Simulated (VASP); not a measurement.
# YIr2 (Fd-3m) in VASP: notebook, part 2 of 2

VASP 6.6.1. Earlier steps stand in the parts before.

## Step 3: Relaxation of cell and atoms, PBEsol

INCAR reads:

```
PREC     = Accurate       # precision mode
ENCUT    = 500            # plane-wave cutoff, eV
EDIFF    = 1E-7           # SCF threshold, eV
ISMEAR   = 1              # smearing method
SIGMA    = 0.1            # smearing width, eV
LREAL    = F              # projectors in reciprocal space
LASPH    = T              # aspherical terms in the spheres
NELM     = 120            # most SCF steps
ALGO     = Normal         # electronic algorithm
ISIF     = 3              # what is computed and relaxed
LWAVE    = F              # write WAVECAR
LCHARG   = F              # write CHGCAR
GGA      = PS             # functional
IBRION   = 2              # ionic algorithm
NSW      = 60             # ionic steps
EDIFFG   = -0.01          # ionic threshold
GGA_COMPAT= F            
NELMIN   = 4
```

KPOINTS reads:

```
Automatic mesh
0
Gamma
  6 6 6
```

POSCAR reads:

```
YIr2
1.0
    0.0000000000      3.7620000000      3.7620000000
    3.7620000000      0.0000000000      3.7620000000
    3.7620000000      3.7620000000      0.0000000000
Y Ir
2 4
Direct
    0.5000000000      0.5000000000      0.5000000000
    0.7500000000      0.7500000000      0.7500000000
    0.1250000000      0.1250000000      0.1250000000
    0.6250000000      0.1250000000      0.1250000000
    0.1250000000      0.6250000000      0.1250000000
    0.1250000000      0.1250000000      0.6250000000
```

Potentials or basis: VASP PAW PBE potentials, release 64 (Y_sv, Ir).

Started as:

```
$ cat potpaw_PBE.64/Y_sv/POTCAR potpaw_PBE.64/Ir/POTCAR > POTCAR
$ mpirun -np 1 vasp_std > vasp.out
```

OUTCAR:

```text
PREC = Accurate
   ENCUT = 500
   EDIFF = 1E-7
   ISMEAR = 1
   LREAL = F
   LASPH = T
   NELM = 120
   ISIF = 3
   GGA = PS
   IBRION = 2
   NSW = 60
   EDIFFG = -0.01
   NELMIN = 4

 ion  position               nearest neighbor table
   1  0.500  0.500  0.500-   3 3.12   5 3.12   6 3.12   3 3.12   4 3.12   6 3.12   3 3.12   4 3.12
                             5 3.12   4 3.12   5 3.12   6 3.12   2 3.26   2 3.26   2 3.26   2 3.26
   2  0.750  0.750  0.750-   4 3.12   5 3.12   6 3.12   3 3.12   4 3.12   5 3.12   3 3.12   4 3.12
                             6 3.12   3 3.12   5 3.12   6 3.12   1 3.26   1 3.26   1 3.26   1 3.26
   3  0.125  0.125  0.125-   4 2.66   5 2.66   6 2.66   6 2.66   5 2.66   4 2.66   1 3.12   2 3.12
                             1 3.12   2 3.12   1 3.12   2 3.12
   4  0.625  0.125  0.125-   3 2.66   6 2.66   5 2.66   3 2.66   5 2.66   6 2.66   2 3.12   1 3.12
                             1 3.12   2 3.12   2 3.12   1 3.12
   5  0.125  0.625  0.125-   3 2.66   6 2.66   3 2.66   4 2.66   6 2.66   4 2.66   2 3.12   1 3.12
                             2 3.12   2 3.12   1 3.12   1 3.12
   6  0.125  0.125  0.625-   3 2.66   3 2.66   4 2.66   5 2.66   5 2.66   4 2.66   1 3.12   2 3.12
                             1 3.12   2 3.12   1 3.12   2 3.12

  LATTYP: Found a face centered cubic cell.
 ALAT       =     7.5240000000

  Lattice vectors:

 A1 = (   0.0000000000,   3.7620000000,   3.7620000000)
 A2 = (   3.7620000000,   0.0000000000,   3.7620000000)
 A3 = (   3.7620000000,   3.7620000000,   0.0000000000)

Analysis of symmetry for initial positions (statically):
=====================================================================
 Subroutine PRICEL returns:
 Original cell was already a primitive cell.

 Routine SETGRP: Setting up the symmetry group for a
 face centered cubic supercell.

 Subroutine GETGRP returns: Found 48 space group operations
 (whereof 24 operations were pure point group operations)
 out of a pool of 48 trial point group operations.

The static configuration has the point symmetry T_d .
 The point group associated with its full space group is O_h .

Analysis of symmetry for dynamics (positions and initial velocities):
=====================================================================
 Subroutine PRICEL returns:
 Original cell was already a primitive cell.

 Routine SETGRP: Setting up the symmetry group for a
 face centered cubic supercell.

 Subroutine GETGRP returns: Found 48 space group operations
 (whereof 24 operations were pure point group operations)
 out of a pool of 48 trial point group operations.

The dynamic configuration has the point symmetry T_d .
 The point group associated with its full space group is O_h .

 Subroutine INISYM returns: Found 48 space group operations
 (whereof 24 operations are pure point group operations),
 and found     1 'primitive' translations

----------------------------------------------------------------------------------------

                                     Primitive cell

  volume of cell :     106.4845

  direct lattice vectors                    reciprocal lattice vectors
     0.000000000  3.762000000  3.762000000    -0.132908028  0.132908028  0.132908028
     3.762000000  0.000000000  3.762000000     0.132908028 -0.132908028  0.132908028
     3.762000000  3.762000000  0.000000000     0.132908028  0.132908028 -0.132908028

  length of vectors
     5.320271422  5.320271422  5.320271422     0.230203457  0.230203457  0.230203457

  position of ions in fractional coordinates (direct lattice)
     0.500000000  0.500000000  0.500000000
[... 31 lines left out ...]
     0.038367243  0.038367243  0.038367243

  Shift w.r.t. Gamma in fractional coordinates (k-lattice)
     0.000000000  0.000000000  0.000000000

 Subroutine IBZKPT returns following result:
 ===========================================

 Found     16 irreducible k-points:

 Following reciprocal coordinates:
            Coordinates               Weight
  0.000000  0.000000  0.000000      1.000000
  0.166667  0.000000  0.000000      8.000000
  0.333333  0.000000  0.000000      8.000000
  0.500000  0.000000  0.000000      4.000000
  0.166667  0.166667  0.000000      6.000000
  0.333333  0.166667  0.000000     24.000000
[... 8 lines left out ...]
 -0.333333  0.333333  0.166667     24.000000
 -0.333333  0.500000  0.166667     12.000000
   k-points           NKPTS =     16   k-points in BZ     NKDIM =     16   number of bands    NBANDS=     34
   number of dos      NEDOS =    301   number of ions     NIONS =      6
   total plane-waves  NPLWV =  64000
   dimension x,y,z NGX =    40 NGY =   40 NGZ =   40
   dimension x,y,z NGXF=    80 NGYF=   80 NGZF=   80
   ions per type =               2   4
   NGX,Y,Z   is equivalent  to a cutoff of  12.50, 12.50, 12.50 a.u.
   NGXF,Y,Z  is equivalent  to a cutoff of  25.00, 25.00, 25.00 a.u.
 SYSTEM =  unknown system
   PREC   = accura    normal or accurate (medium, high low for compatibility)
   ISTART =      0    job   : 0-new  1-cont  2-samecut
   ICHARG =      2    charge: 1-file 2-atom 10-const
   ISPIN  =      1    spin polarized calculation?
   LNONCOLLINEAR =      F non collinear calculations
   LSORBIT =      F    spin-orbit coupling
   LASPH  =      T    aspherical Exc in radial PAW
   ENCUT  =  500.0 eV  36.75 Ry    6.06 a.u.   9.70  9.70  9.70*2*pi/ulx,y,z
   NELM   =    120;   NELMIN=  4; NELMDL= -5     # of ELM steps
   EDIFF  = 0.1E-06   stopping-criterion for ELM
   LREAL  =      F    real-space projection
   EDIFFG = -.1E-01   stopping-criterion for IOM
   NSW    =     60    number of steps for IOM
   IBRION =      2    ionic relax: 0-MD 1-quasi-New 2-CG
   NFREE  =      1    steps in history (QN), initial steepest desc. (CG)
   ISIF   =      3    stress and relaxation
   ISYM   =      2    0-nonsym 1-usesym 2-fastsym
   POTIM  = 0.5000    time-step for ionic-motion
   TEBEG  =    0.0;   TEEND  =   0.0 temperature during run
   PSTRESS=    0.0 pullay stress
   NELECT =      58.0000    total number of electrons
   NUPDOWN=      -1.0000    fix difference up-down
   EMIN   =  10.00;   EMAX   =-10.00  energy-range for DOS
   EFERMI =   0.00;   METHOD = LEGACY
   ISMEAR =     1;   SIGMA  =   0.10  broadening in eV -4-tet -1-fermi 0-gaus
   EFERMI_NEDOS =   21; number of points for ismear=-14 and -15
   IALGO  =     38    algorithm
   IMIX   =      4    mixing-type and parameters
     AMIX     =   0.40;   BMIX     =  1.00
     AMIX_MAG =   1.60;   BMIX_MAG =  1.00
  volume/ion in A,a.u.               =      17.75       119.77
  Fermi-wavevector in a.u.,A,eV,Ry     =   1.336971  2.526509 24.320304  1.787492
  Thomas-Fermi vector in A             =   2.465556
   LORBIT       =      0    0 simple, 1 ext, 2 COOP (PROOUT), +10 PAW based schemes
   GGA     = PS    functional components
   LHFCALC =     F    Hartree Fock is set to
   AEXX    =    0.0000 exact exchange contribution
   IVDW    =     0    specifies the selected vdW correction
   LEPSILON=     F    determine dielectric tensor
   LRPA    =     F    only Hartree local field effects (RPA)
 conjugate gradient relaxation of ions
 non-spin polarized calculation
 Methfessel and Paxton  Order N= 1 SIGMA  =   0.10
  energy-cutoff  :      500.00
  volume of cell :      106.48
 maximum number of plane-waves:      2733
   NGX = 19   NGY = 19   NGZ = 19

--------------------------------------- Ionic step        1  -------------------------------------------

 number of electron      58.0000002 magnetization

 Free energy of the ion-electron system (eV)
  ---------------------------------------------------
  ext. energy  EPLUGINS =         0.00000000
  ---------------------------------------------------
  free energy    TOTEN  =       -57.69848538 eV

  energy without entropy =      -57.69959655  energy(sigma->0) =      -57.69885577

------------------------ aborting loop because EDIFF is reached ----------------------------------------

  FORCE on cell =-STRESS in cart. coord.  units (eV):
  Direction    XX          YY          ZZ          XY          YZ          ZX
  --------------------------------------------------------------------------------------
  -------------------------------------------------------------------------------------
  Total       -1.5980417     -1.5980417     -1.5980417      0.0000000      0.0000000     -0.0000000
  in kB      -24.0443106    -24.0443106    -24.0443106      0.0000000      0.0000000     -0.0000000
  external PRESSURE =     -24.0443106 kB  Pullay stress =       0.0000000 kB
[... 67 lines left out ...]
--------------------------------------- Ionic step        3  -------------------------------------------

 number of electron      57.9999999 magnetization

 Free energy of the ion-electron system (eV)
  ---------------------------------------------------
  ext. energy  EPLUGINS =         0.00000000
  ---------------------------------------------------
  free energy    TOTEN  =       -57.70757200 eV

  energy without entropy =      -57.70872565  energy(sigma->0) =      -57.70795655

 E-fermi :   7.1858     XC(G=0): -12.5885

 val. band max:        7.1236168313   @ k =   0.3333   0.1667   0.0000
 cond. band min:       7.1977902454   @ k =  -0.1667   0.1667   0.0000
 fundamental gap:      0.0741734141
 Fermi energy:         7.1857827616

 k-point     1 :       0.0000    0.0000    0.0000
  band No.  band energies     occupation
      1     -34.8881      2.00000
      2     -34.7384      2.00000
      3     -15.1380      2.00000
      4     -15.1380      2.00000
      5     -15.1380      2.00000
      6     -14.7338      2.00000
[... 614 lines left out ...]
  FREE ENERGIE OF THE ION-ELECTRON SYSTEM (eV)
  ---------------------------------------------------
  free  energy   TOTEN  =       -57.7075720026 eV

  energy  without entropy=      -57.7087256458  energy(sigma->0) =      -57.70795655

 reached required accuracy - stopping structural energy minimisation
```

It took 4.7 min on 1 thread of AMD EPYC 7R32 (Zen 2), shared host; peak memory 0.24 GiB.

Results:

* Free energy: -57.7076 eV
* Relaxed volume: 17.55 Å³/atom
* Relaxed cell: a = 5.300 Å, b = 5.300 Å, c = 5.300 Å, α = 60.00°, β = 60.00°, γ = 60.00°
* Space group after relaxing (to 0.1 Å): Fd-3m (No. 227)
* Energy gained by relaxing: 1.5 meV/atom
* Ionic steps: 3
* Pressure after relaxing: 0.0 GPa
* Band gap on the k mesh: zero (bands 29 and 30 overlap by 0.59 eV)

Step by step:
```
step  energy change (eV)  largest force (eV/Å)  pressure (GPa)  volume (Å³)
   1              0.0000                0.0000           -2.40       106.48
   2              0.0466                0.0000            6.42       102.43
   3             -0.0091                0.0000           -0.02       105.30
```

Final structure:
```xyz
6
Lattice="0.0000 3.7480 3.7480 3.7480 0.0000 3.7480 3.7480 3.7480 0.0000" Properties=species:S:1:pos:R:3 pbc="T T T"
Y     3.7480    3.7480    3.7480
Y     5.6220    5.6220    5.6220
Ir    0.9370    0.9370    0.9370
Ir    0.9370    2.8110    2.8110
Ir    2.8110    0.9370    2.8110
Ir    2.8110    2.8110    0.9370
```

Caveat: the PAW data sets were made with another functional, which shifts forces and pressure a little; spin-orbit coupling is left out, which moves the levels of the heavy elements.

## Step 4: Relaxation of cell and atoms, BLYP+D3(BJ)

INCAR reads:

```
SYSTEM = YIr2
PREC = Accurate
ENCUT = 500
EDIFF = 1E-7
ISMEAR = 1
SIGMA = 0.1
LREAL = .False.
LASPH = .True.
NELM = 120
ALGO = Normal
ISIF = 3
LWAVE = .False.
LCHARG = .False.
GGA = B5
ALDAX = 1.0
AGGAX = 1.0
AGGAC = 1.0
ALDAC = 0.0
IVDW = 12
VDW_S6 = 1.0
VDW_S8 = 2.6996
VDW_A1 = 0.4298
VDW_A2 = 4.2359
IBRION = 2
NSW = 60
EDIFFG = -0.01
GGA_COMPAT = .False.
NELMIN = 4
```

KPOINTS reads:

```
regular mesh
0
Gamma
  6 6 6
  0 0 0
```

POSCAR is that of step 3.

Started as:

```
$ cat potpaw_PBE.64/Y_sv/POTCAR potpaw_PBE.64/Ir/POTCAR > POTCAR
$ mpirun -np 1 vasp_std > vasp.out
```

Wall time 5.9 min (1 thread of AMD EPYC 7R32 (Zen 2), shared host); peak memory 0.25 GiB.

It converged, with:

* Free energy: -54.4544 eV
* Relaxed volume: 17.85 Å³/atom
* Relaxed cell: a = 5.331 Å, b = 5.331 Å, c = 5.331 Å, α = 60.00°, β = 60.00°, γ = 60.00°
* Space group after relaxing (to 0.1 Å): Fd-3m (No. 227)
* Energy gained by relaxing: 0.4 meV/atom
* Ionic steps: 3
* Pressure after relaxing: 0.0 GPa
* Band gap on the k mesh: zero (bands 29 and 30 overlap by 0.65 eV)
* Dispersion energy per atom: -1.415 eV

The path:
| step | energy change (eV) | largest force (eV/Å) | pressure (GPa) | volume (Å³) |
| --- | --- | --- | --- | --- |
| 1 | 0.0000 | 0.0000 | 1.27 | 106.48 |
| 2 | 0.0114 | 0.0000 | -2.87 | 108.66 |
| 3 | -0.0025 | 0.0000 | -0.01 | 107.13 |

Final structure:
```
CELL_PARAMETERS angstrom
0.00000 3.76958 3.76958
3.76958 0.00000 3.76958
3.76958 3.76958 0.00000
ATOMIC_POSITIONS crystal
Y 0.50000 0.50000 0.50000
Y 0.75000 0.75000 0.75000
Ir 0.12500 0.12500 0.12500
Ir 0.62500 0.12500 0.12500
Ir 0.12500 0.62500 0.12500
Ir 0.12500 0.12500 0.62500
```

Levels at points of the mesh, in eV from the Fermi level:
| k point | band 27 | band 28 | band 29 | band 30 | band 31 | band 32 |
| --- | --- | --- | --- | --- | --- | --- |
| (0.00, 0.00, 0.00) | -0.65 | -0.65 | 0.12 | 0.12 | 0.12 | 1.41 |
| (0.50, 0.00, 0.00) | -0.78 | -0.28 | -0.28 | 1.08 | 1.08 | 1.25 |
| (0.50, 0.50, 0.00) | -0.63 | -0.63 | -0.53 | -0.53 | 0.66 | 0.66 |

Caveat: the dispersion term is far too large for a dense solid, which distorts pressure and volume; the PAW data sets were made with another functional, which shifts forces and pressure a little; spin-orbit coupling is left out, which moves the levels of the heavy elements. Zero-point motion and thermal expansion aren't in these numbers.

## Step 5: Relaxation of cell and atoms, PBEsol+D3(BJ)

INCAR reads:

```
ALGO = Normal
EDIFF = 1E-7
EDIFFG = -0.01
ENCUT = 500
GGA = PS
GGA_COMPAT = False
IBRION = 2
ISIF = 3
ISMEAR = 1
IVDW = 12
LASPH = True
LCHARG = False
LREAL = False
LWAVE = False
NELM = 120
NELMIN = 4
NSW = 60
PREC = Accurate
SIGMA = 0.1
```

KPOINTS reads:

```
k-points
0
Gamma
  6 6 6
```

POSCAR is that of step 4.

Started as:

```
$ cat potpaw_PBE.64/Y_sv/POTCAR potpaw_PBE.64/Ir/POTCAR > POTCAR
$ mpirun -np 1 vasp_std > vasp.out
```

Wall time 7 min (1 thread of AMD EPYC 7R32 (Zen 2), shared host); peak memory 0.25 GiB.

The run converged. Its results:

* Free energy: -61.4698 eV
* Relaxed volume: 17.10 Å³/atom
* Relaxed cell: a = 5.255 Å, b = 5.255 Å, c = 5.255 Å, α = 60.00°, β = 60.00°, γ = 60.00°
* Space group after relaxing (to 0.1 Å): Fd-3m (No. 227)
* Energy gained by relaxing: 16.8 meV/atom
* Ionic steps: 4
* Pressure after relaxing: 0.0 GPa
* Band gap on the k mesh: zero (bands 29 and 30 overlap by 0.60 eV)
* Dispersion energy per atom: -0.635 eV

Step by step:
| step | energy change (eV) | largest force (eV/Å) | pressure (GPa) | volume (Å³) |
| --- | --- | --- | --- | --- |
| 1 | 0.0000 | 0.0000 | -8.00 | 106.48 |
| 2 | 0.6178 | 0.0000 | 27.33 | 93.40 |
| 3 | -0.1006 | 0.0000 | -0.31 | 102.73 |
| 4 | -0.1008 | 0.0000 | -0.04 | 102.61 |

Final structure:
```yaml
crystal:
  lattice:
    - [0.00000, 3.71583, 3.71583]
    - [3.71583, 0.00000, 3.71583]
    - [3.71583, 3.71583, 0.00000]
  atoms:
    - { symbol: Y, position: [0.50000, 0.50000, 0.50000] }
    - { symbol: Y, position: [0.75000, 0.75000, 0.75000] }
    - { symbol: Ir, position: [0.12500, 0.12500, 0.12500] }
    - { symbol: Ir, position: [0.62500, 0.12500, 0.12500] }
    - { symbol: Ir, position: [0.12500, 0.62500, 0.12500] }
    - { symbol: Ir, position: [0.12500, 0.12500, 0.62500] }
```

Levels at points of the mesh, in eV from the Fermi level:
```csv
k point,band 26,band 27,band 28,band 29,band 30,band 31,band 32,band 33
"(0.00, 0.00, 0.00)",-0.63,-0.62,-0.62,0.03,0.03,0.03,1.17,2.48
"(0.50, 0.00, 0.00)",-0.81,-0.78,-0.24,-0.24,1.11,1.11,1.18,1.72
"(0.50, 0.50, 0.00)",-2.53,-0.63,-0.63,-0.51,-0.51,0.67,0.67,2.64
```

Caveat: the PAW data sets were made with another functional, which shifts forces and pressure a little; spin-orbit coupling is left out, which moves the levels of the heavy elements.

## Step 6: Summary

```tsv
task	level	cell	gap on the mesh (eV)	pressure (GPa)	relaxed volume (Å³/atom)
single point	BLYP+D3(BJ)	as given	none	1.3	-
relaxation of cell and atoms	PBEsol	relaxed	none	0.0	17.55
relaxation of cell and atoms	BLYP+D3(BJ)	relaxed	none	0.0	17.85
relaxation of cell and atoms	PBEsol+D3(BJ)	relaxed	none	0.0	17.10
```

Alike in all rows: potentials or basis VASP PAW PBE potentials, release 64 (Y_sv, Ir); no spin polarisation; k mesh 6 × 6 × 6; cutoff (eV) 500; smearing methfessel-paxton 0.1 eV.

Caveats: the PAW data sets were made with another functional, which shifts forces and pressure a little; spin-orbit coupling is left out, which moves the levels of the heavy elements; the dispersion term is far too large for a dense solid, which distorts pressure and volume (at least some runs).

Absolute energies hang on the potentials; compare differences alone.

The gap in the log of VASP goes by the Fermi energy; the results here count the filled bands.